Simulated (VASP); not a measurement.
# LiZn (Fd-3m) in VASP: a series of runs

The runs below take LiZn through single point, with r2SCAN.

All numbers are computed with VASP 6.6.1; they aren't measurements. Logs are shortened: lines on timing, memory, paths and dates and some standing lists are left out, and cuts for length are marked.

## Step 1: The cell of the first run

Symmetry: Fd-3m, No. 227, cubic system. The conventional cell has a = 5.971 Å, b = 5.971 Å, c = 5.971 Å, α = 90.00°, β = 90.00°, γ = 90.00°. Within 3.4 Å of Li (site symmetry -43m) lie 4 Li at 2.59 Å and 10 Zn at 2.59 to 2.99 Å. Zn (site symmetry -43m) has 10 Li at 2.59 to 2.99 Å and 4 Zn at 2.59 Å within 3.4 Å.

## Step 2: Single point, r2SCAN (13.30 Å³/atom)

POSCAR

```
LiZn
1.0
    0.0000000000      2.9852738690      2.9852738690
    2.9852738690      0.0000000000      2.9852738690
    2.9852738690      2.9852738690      0.0000000000
Li Zn
2 2
Direct
    0.0000000000      0.0000000000      0.0000000000
    0.2500000000      0.2500000000      0.2500000000
    0.5000000000      0.5000000000      0.5000000000
    0.7500000000      0.7500000000      0.7500000000
```

INCAR.step1

```
SYSTEM = LiZn
PREC = Accurate
ENCUT = 520
ISMEAR = 0
SIGMA = 0.1
LREAL = .FALSE.
LASPH = .TRUE.
NELM = 100
NBANDS = 23
GGA = PE
ALGO = Normal
EDIFF = 1E-4
LWAVE = .TRUE.
LCHARG = .FALSE.
```

INCAR.step2

```
SYSTEM = LiZn
PREC = Accurate
ENCUT = 520
EDIFF = 1E-6
ISMEAR = 0
SIGMA = 0.1
LREAL = .FALSE.
LASPH = .TRUE.
NELM = 100
ALGO = Normal
ISIF = 2
LWAVE = .FALSE.
LCHARG = .TRUE.
METAGGA = R2SCAN
LMIXTAU = .TRUE.
LELF = .TRUE.
LVHAR = .TRUE.
NBANDS = 23
ISTART = 1
```

KPOINTS

```
Automatic mesh
0
G
  12 12 12
  0 0 0
```

Potentials or basis: VASP PAW PBE potentials, release 64 (Li_sv, Zn).

Command:

```console
$ cat potpaw_PBE.64/Li_sv/POTCAR potpaw_PBE.64/Zn/POTCAR > POTCAR
$ cp INCAR.step1 INCAR
$ mpirun -np 1 vasp_std > vasp.out
$ cp INCAR.step2 INCAR
$ mpirun -np 1 vasp_std > vasp.out
```

OUTCAR:

```text
SYSTEM = LiZn
   PREC = Accurate
   ENCUT = 520
   EDIFF = 1E-6
   ISMEAR = 0
   LREAL = .FALSE.
   LASPH = .TRUE.
   NELM = 100
   ISIF = 2
   METAGGA = R2SCAN
   ISTART = 1

 ion  position               nearest neighbor table
   1  0.000  0.000  0.000-   4 2.59   4 2.59   4 2.59   2 2.59   2 2.59   2 2.59   4 2.59   2 2.59

   2  0.250  0.250  0.250-   1 2.59   1 2.59   1 2.59   3 2.59   3 2.59   3 2.59   3 2.59   1 2.59

   3  0.500  0.500  0.500-   2 2.59   2 2.59   2 2.59   4 2.59   4 2.59   4 2.59   4 2.59   2 2.59

   4  0.750  0.750  0.750-   3 2.59   3 2.59   3 2.59   1 2.59   1 2.59   1 2.59   3 2.59   1 2.59

  LATTYP: Found a face centered cubic cell.
 ALAT       =     5.9705477380

  Lattice vectors:

 A1 = (   0.0000000000,   2.9852738690,   2.9852738690)
 A2 = (   2.9852738690,   0.0000000000,   2.9852738690)
 A3 = (   2.9852738690,   2.9852738690,   0.0000000000)

Analysis of symmetry for initial positions (statically):
=====================================================================
 Subroutine PRICEL returns:
 Original cell was already a primitive cell.

 Routine SETGRP: Setting up the symmetry group for a
 face centered cubic supercell.

 Subroutine GETGRP returns: Found 48 space group operations
 (whereof 24 operations were pure point group operations)
 out of a pool of 48 trial point group operations.

The static configuration has the point symmetry T_d .
 The point group associated with its full space group is O_h .

Analysis of symmetry for dynamics (positions and initial velocities):
=====================================================================
 Subroutine PRICEL returns:
 Original cell was already a primitive cell.

 Routine SETGRP: Setting up the symmetry group for a
 face centered cubic supercell.

 Subroutine GETGRP returns: Found 48 space group operations
 (whereof 24 operations were pure point group operations)
 out of a pool of 48 trial point group operations.

The dynamic configuration has the point symmetry T_d .
 The point group associated with its full space group is O_h .

 Subroutine INISYM returns: Found 48 space group operations
 (whereof 24 operations are pure point group operations),
 and found     1 'primitive' translations

----------------------------------------------------------------------------------------

                                     Primitive cell

  volume of cell :      53.2087

  direct lattice vectors                    reciprocal lattice vectors
     0.000000000  2.985273869  2.985273869    -0.167488821  0.167488821  0.167488821
     2.985273869  0.000000000  2.985273869     0.167488821 -0.167488821  0.167488821
     2.985273869  2.985273869  0.000000000     0.167488821  0.167488821 -0.167488821

  length of vectors
     4.221814793  4.221814793  4.221814793     0.290099147  0.290099147  0.290099147

  position of ions in fractional coordinates (direct lattice)
     0.000000000  0.000000000  0.000000000
     0.250000000  0.250000000  0.250000000
     0.500000000  0.500000000  0.500000000
     0.750000000  0.750000000  0.750000000

  ion indices of the primitive-cell ions
   primitive index   ion index
                 1           1
                 2           2
                 3           3
                 4           4

----------------------------------------------------------------------------------------

 KPOINTS: Automatic mesh

Automatic generation of k-mesh.
 Grid dimensions read from file:
 generate k-points for:   12   12   12

 Generating k-lattice:

  Cartesian coordinates                     Fractional coordinates (reciprocal lattice)
    -0.013957402  0.013957402  0.013957402     0.083333333  0.000000000  0.000000000
     0.013957402 -0.013957402  0.013957402     0.000000000  0.083333333  0.000000000
     0.013957402  0.013957402 -0.013957402     0.000000000  0.000000000  0.083333333

  Length of vectors
     0.024174929  0.024174929  0.024174929

  Shift w.r.t. Gamma in fractional coordinates (k-lattice)
     0.000000000  0.000000000  0.000000000

 Subroutine IBZKPT returns following result:
 ===========================================

 Found     72 irreducible k-points:

 Following reciprocal coordinates:
            Coordinates               Weight
  0.000000  0.000000  0.000000      1.000000
  0.083333  0.000000  0.000000      8.000000
  0.166667  0.000000  0.000000      8.000000
  0.250000  0.000000  0.000000      8.000000
  0.333333  0.000000  0.000000      8.000000
  0.416667  0.000000  0.000000      8.000000
[... 16 lines left out ...]
  0.500000  0.166667  0.000000     24.000000
 -0.416667  0.166667  0.000000     24.000000
 [... further k-points ...]
   k-points           NKPTS =     72   k-points in BZ     NKDIM =     72   number of bands    NBANDS=     23
   number of dos      NEDOS =    301   number of ions     NIONS =      4
   total plane-waves  NPLWV =  32768
   dimension x,y,z NGX =    32 NGY =   32 NGZ =   32
   dimension x,y,z NGXF=    64 NGYF=   64 NGZF=   64
   ions per type =               2   2
   NGX,Y,Z   is equivalent  to a cutoff of  12.60, 12.60, 12.60 a.u.
   NGXF,Y,Z  is equivalent  to a cutoff of  25.20, 25.20, 25.20 a.u.
 SYSTEM =  LiZn
   PREC   = accura    normal or accurate (medium, high low for compatibility)
   ISTART =      1    job   : 0-new  1-cont  2-samecut
   ICHARG =      0    charge: 1-file 2-atom 10-const
   ISPIN  =      1    spin polarized calculation?
   LNONCOLLINEAR =      F non collinear calculations
   LSORBIT =      F    spin-orbit coupling
   LASPH  =      T    aspherical Exc in radial PAW
   ENCUT  =  520.0 eV  38.22 Ry    6.18 a.u.   7.85  7.85  7.85*2*pi/ulx,y,z
   NELM   =    100;   NELMIN=  2; NELMDL=  0     # of ELM steps
   EDIFF  = 0.1E-05   stopping-criterion for ELM
   LREAL  =      F    real-space projection
   EDIFFG = 0.1E-04   stopping-criterion for IOM
   NSW    =      0    number of steps for IOM
   IBRION =     -1    ionic relax: 0-MD 1-quasi-New 2-CG
   NFREE  =      0    steps in history (QN), initial steepest desc. (CG)
   ISIF   =      2    stress and relaxation
   ISYM   =      2    0-nonsym 1-usesym 2-fastsym
   POTIM  = 0.5000    time-step for ionic-motion
   TEBEG  =    0.0;   TEEND  =   0.0 temperature during run
   PSTRESS=    0.0 pullay stress
   NELECT =      30.0000    total number of electrons
   NUPDOWN=      -1.0000    fix difference up-down
   EMIN   =  10.00;   EMAX   =-10.00  energy-range for DOS
   EFERMI =   0.00;   METHOD = LEGACY
   ISMEAR =     0;   SIGMA  =   0.10  broadening in eV -4-tet -1-fermi 0-gaus
   EFERMI_NEDOS =   21; number of points for ismear=-14 and -15
   IALGO  =     38    algorithm
   IMIX   =      4    mixing-type and parameters
     AMIX     =   0.40;   BMIX     =  1.00
     AMIX_MAG =   1.60;   BMIX_MAG =  1.00
  volume/ion in A,a.u.               =      13.30        89.77
  Fermi-wavevector in a.u.,A,eV,Ry     =   1.352450  2.555759 24.886685  1.829120
  Thomas-Fermi vector in A             =   2.479787
   LORBIT       =      0    0 simple, 1 ext, 2 COOP (PROOUT), +10 PAW based schemes
   METAGGA = R2SCAN    functional components
   LHFCALC =     F    Hartree Fock is set to
   AEXX    =    0.0000 exact exchange contribution
   IVDW    =     0    specifies the selected vdW correction
   LEPSILON=     F    determine dielectric tensor
   LRPA    =     F    only Hartree local field effects (RPA)
 non-spin polarized calculation
 Gauss-broadening in eV      SIGMA  =   0.10
  energy-cutoff  :      520.00
  volume of cell :       53.21
 maximum number of plane-waves:      1459
   NGX = 15   NGY = 15   NGZ = 15

 number of electron      29.9999994 magnetization

 Free energy of the ion-electron system (eV)
  ---------------------------------------------------
  ext. energy  EPLUGINS =         0.00000000
  ---------------------------------------------------
  free energy    TOTEN  =       -23.42152424 eV

  energy without entropy =      -23.41429964  energy(sigma->0) =      -23.41791194

 E-fermi :   2.4988     XC(G=0): -11.1112

 val. band max:        2.4971950634   @ k =  -0.1667   0.0833   0.0000
 cond. band min:       2.5003934064   @ k =   0.5000   0.3333   0.1667
 fundamental gap:      0.0031983430
 Fermi energy:         2.4987818211

 k-point     1 :       0.0000    0.0000    0.0000
  band No.  band energies     occupation
      1     -44.9769      2.00000
      2     -44.9033      2.00000
      3      -6.0186      2.00000
      4      -5.2536      2.00000
      5      -5.2536      2.00000
      6      -5.2536      2.00000
[... 15 lines left out ...]
     22       9.6922      0.00000
     23       9.6928      0.00000

 k-point     2 :       0.0833    0.0000    0.0000
  band No.  band energies     occupation
      1     -44.9758      2.00000
      2     -44.9042      2.00000
      3      -5.9498      2.00000
      4      -5.2873      2.00000
      5      -5.2873      2.00000
      6      -5.2497      2.00000
[... 15 lines left out ...]
     22       9.3972      0.00000
     23      10.1775      0.00000

 k-point     3 :       0.1667    0.0000    0.0000
  band No.  band energies     occupation
      1     -44.9730      2.00000
      2     -44.9068      2.00000
      3      -5.7582      2.00000
      4      -5.3110      2.00000
      5      -5.3110      2.00000
      6      -5.2388      2.00000
[... 15 lines left out ...]
     22       9.9937      0.00000
     23      11.4913      0.00000
[... 495 lines left out ...]
 k-point    23 :       0.5000    0.1667    0.0000
  band No.  band energies     occupation
      1     -44.9555      2.00000
      2     -44.9238      2.00000
      3      -5.3494      2.00000
      4      -5.2771      2.00000
      5      -5.2382      2.00000
      6      -5.1568      2.00000
[... 15 lines left out ...]
     22      13.9776      0.00000
     23      15.3116      0.00000

 k-point    24 :      -0.4167    0.1667    0.0000
  band No.  band energies     occupation
      1     -44.9550      2.00000
      2     -44.9243      2.00000
      3      -5.3302      2.00000
      4      -5.3079      2.00000
      5      -5.2222      2.00000
      6      -5.1548      2.00000
[... 15 lines left out ...]
     22      12.5743      0.00000
     23      14.2336      0.00000

 [... further k-points ...]

------------------------ aborting loop because EDIFF is reached ----------------------------------------

  FORCE on cell =-STRESS in cart. coord.  units (eV):
  Direction    XX          YY          ZZ          XY          YZ          ZX
  --------------------------------------------------------------------------------------
  -------------------------------------------------------------------------------------
  Total        1.1793905      1.1793905      1.1793905      0.0000000      0.0000000     -0.0000000
  in kB       35.5128631     35.5128631     35.5128631      0.0000000      0.0000000     -0.0000000
  external PRESSURE =      35.5128631 kB  Pullay stress =       0.0000000 kB

 VOLUME and BASIS-vectors are now :
 -----------------------------------------------------------------------------
  energy-cutoff  :      520.00
  volume of cell :       53.21
      direct lattice vectors                 reciprocal lattice vectors
     0.000000000  2.985273869  2.985273869    -0.167488821  0.167488821  0.167488821
     2.985273869  0.000000000  2.985273869     0.167488821 -0.167488821  0.167488821
     2.985273869  2.985273869  0.000000000     0.167488821  0.167488821 -0.167488821

 POSITION                                       TOTAL-FORCE (eV/Angst)
 -----------------------------------------------------------------------------------
      0.00000      0.00000      0.00000         0.000000     -0.000000      0.000000
      1.49264      1.49264      1.49264         0.000000     -0.000000      0.000000
      2.98527      2.98527      2.98527         0.000000      0.000000     -0.000000
      4.47791      4.47791      4.47791        -0.000000     -0.000000      0.000000
 -----------------------------------------------------------------------------------
    total drift:                               -0.000000     -0.000000      0.000000

  FREE ENERGIE OF THE ION-ELECTRON SYSTEM (eV)
  ---------------------------------------------------
  free  energy   TOTEN  =       -23.4215242423 eV

  energy  without entropy=      -23.4142996448  energy(sigma->0) =      -23.41791194
```

Run time: 3.4 min. Hardware: 1 thread of Intel Xeon Platinum 8375C at 2.90GHz (Ice Lake), shared host; peak memory 0.23 GiB.

Results:

- Free energy: -23.4215 eV
- Band gap on the k mesh: zero (bands 15 and 16 overlap by 5.56 eV)

Levels at points of the mesh, in eV from the Fermi level:
| k point | band 12 | band 13 | band 14 | band 15 | band 16 | band 17 | band 18 | band 19 |
| --- | --- | --- | --- | --- | --- | --- | --- | --- |
| (0.00, 0.00, 0.00) | -7.01 | -7.01 | 3.85 | 3.85 | 3.85 | 3.99 | 3.99 | 3.99 |
| (0.50, 0.00, 0.00) | -7.05 | -5.87 | -4.17 | 1.90 | 1.90 | 3.58 | 3.58 | 4.57 |
| (0.50, 0.50, 0.00) | -7.01 | -4.45 | -4.45 | -1.19 | -1.19 | 3.36 | 3.36 | 11.86 |

Caveat: the cutoff is under 1.25 times the usual one of these potentials, so pressure, stress and relaxed cells hold a basis-set (Pulay) error; the PAW data sets were made with another functional, which shifts forces and pressure a little.

## Step 3: Single point, r2SCAN (13.73 Å³/atom)

This run uses another cell than the first one, of 13.73 Å³/atom.

POSCAR

```
LiZn
1.0
    0.0000000000      3.0167001139      3.0167001139
    3.0167001139      0.0000000000      3.0167001139
    3.0167001139      3.0167001139      0.0000000000
Li Zn
2 2
Direct
    0.0000000000      0.0000000000      0.0000000000
    0.2500000000      0.2500000000      0.2500000000
    0.5000000000      0.5000000000      0.5000000000
    0.7500000000      0.7500000000      0.7500000000
```

INCAR.step1

```
ALGO     = Normal         # electronic algorithm
EDIFF    = 1E-4           # SCF threshold, eV
ENCUT    = 520            # plane-wave cutoff, eV
GGA      = PE             # functional
ISMEAR   = 0              # smearing method
LASPH    = True           # aspherical terms in the spheres
LCHARG   = False          # write CHGCAR
LREAL    = False          # projectors in reciprocal space
LWAVE    = True           # write WAVECAR
NBANDS   = 23             # bands
NELM     = 80             # most SCF steps
PREC     = Accurate       # precision mode
SIGMA    = 0.1            # smearing width, eV
```

INCAR.step2

```
ALGO     = Normal         # electronic algorithm
EDIFF    = 1E-7           # SCF threshold, eV
ENCUT    = 520            # plane-wave cutoff, eV
ISIF     = 2              # what is computed and relaxed
ISMEAR   = 0              # smearing method
ISTART   = 1            
LASPH    = True           # aspherical terms in the spheres
LCHARG   = False          # write CHGCAR
LMIXTAU  = True         
LREAL    = False          # projectors in reciprocal space
LWAVE    = False          # write WAVECAR
METAGGA  = R2SCAN         # meta-GGA
NBANDS   = 23             # bands
NELM     = 80             # most SCF steps
PREC     = Accurate       # precision mode
SIGMA    = 0.1            # smearing width, eV
```

KPOINTS

```
k-points
0
Gamma
  12 12 12
```

Potentials or basis: VASP PAW PBE potentials, release 64 (Li_sv, Zn).

Command:

```console
$ cat potpaw_PBE.64/Li_sv/POTCAR potpaw_PBE.64/Zn/POTCAR > POTCAR
$ cp INCAR.step1 INCAR
$ mpirun -np 1 vasp_std > vasp.out
$ cp INCAR.step2 INCAR
$ mpirun -np 1 vasp_std > vasp.out
```

Run time: 3.7 min. Hardware: 1 thread of Intel Xeon Platinum 8375C at 2.90GHz (Ice Lake), shared host; peak memory 0.23 GiB.

It converged, with:

| Quantity | Value |
| --- | --- |
| Free energy | -23.4499 eV |
| Band gap on the k mesh | zero (bands 15 and 16 overlap by 5.45 eV) |

Levels at points of the mesh, in eV from the Fermi level:
```
           k point  band 13  band 14  band 15  band 16  band 17  band 18
(0.00, 0.00, 0.00)    -6.99     3.77     3.77     3.77     3.92     3.92
(0.50, 0.00, 0.00)    -5.82    -4.10     1.87     1.87     3.52     3.52
(0.50, 0.50, 0.00)    -4.40    -4.40    -1.13    -1.13     3.23     3.23
```

Caveat: the cutoff is under 1.25 times the usual one of these potentials, so pressure, stress and relaxed cells hold a basis-set (Pulay) error; the PAW data sets were made with another functional, which shifts forces and pressure a little.
